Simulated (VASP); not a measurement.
The system is Tl2S.

```
CELL_PARAMETERS angstrom
4.05000 0.00000 0.00000
-2.02500 3.50740 0.00000
0.00000 0.00000 6.06333
ATOMIC_POSITIONS crystal
Tl 0.33333 0.66667 0.72580
Tl 0.66667 0.33333 0.27420
S 0.00000 0.00000 0.00000
```

The cell comes from a database or a generator and needn't be the stable form of this composition.

* Program: VASP 6.6.1
* Task: relaxation of cell and atoms
* Functional: PBE
* Potentials or basis: VASP PAW PBE potentials, release 64 (Tl_d, S)
* Cutoff: 600 eV
* k mesh: 6 × 6 × 4
* Occupations: gaussian, width 0.1 eV
* Spin: no spin polarisation

At the start: pressure 3.5 GPa; volume 28.71 Å³/atom.

Question: How do energy, volume and symmetry change on relaxing?

Answer: Over 8 steps the energy falls by 39.5 meV/atom and the volume is 32.67 Å³/atom (+13.8 %); space group P-3m1 (No. 164, to 0.05 Å).

Step by step:
| step | energy change (eV) | largest force (eV/Å) | pressure (GPa) | volume (Å³) |
| --- | --- | --- | --- | --- |
| 1 | 0.0000 | 0.1642 | 3.52 | 86.13 |
| 2 | -0.0912 | 0.2663 | 0.30 | 94.23 |
| 3 | -0.0918 | 0.2999 | 0.04 | 95.05 |
| 4 | -0.1031 | 0.2335 | 0.00 | 95.84 |
| 5 | -0.1178 | 0.0664 | -0.10 | 98.07 |
| 6 | -0.1180 | 0.0481 | -0.09 | 98.35 |
| 7 | -0.1180 | 0.0429 | -0.09 | 98.44 |
| 8 | -0.1185 | 0.0134 | 0.05 | 98.00 |

Final structure:
```cif
data_structure
_symmetry_space_group_name_H-M 'P 1'
_symmetry_Int_Tables_number 1
_cell_length_a 4.2956
_cell_length_b 4.2956
_cell_length_c 6.1327
_cell_angle_alpha 90.000
_cell_angle_beta 90.000
_cell_angle_gamma 120.000
_cell_volume 98.00
loop_
_atom_site_label
_atom_site_type_symbol
_atom_site_fract_x
_atom_site_fract_y
_atom_site_fract_z
_atom_site_occupancy
Tl1 Tl 0.33333 0.66667 0.73475 1
Tl2 Tl 0.66667 0.33333 0.26525 1
S1 S 0.00000 0.00000 0.00000 1
```

Caveat: this functional lacks dispersion, which binds the layers, so the pressure and a relaxed spacing across them are unreliable; the volume moved by +14 % from the deposited cell, more than functionals usually miss.

The PBE cell relaxation behind this (3 atoms in its input) took 2.7 min of wall time on one MPI rank of Intel Xeon Platinum 8488C (Sapphire Rapids). Command: `mpirun -np 1 vasp_std > vasp.out`. The host was shared with other jobs, which can slow a run.
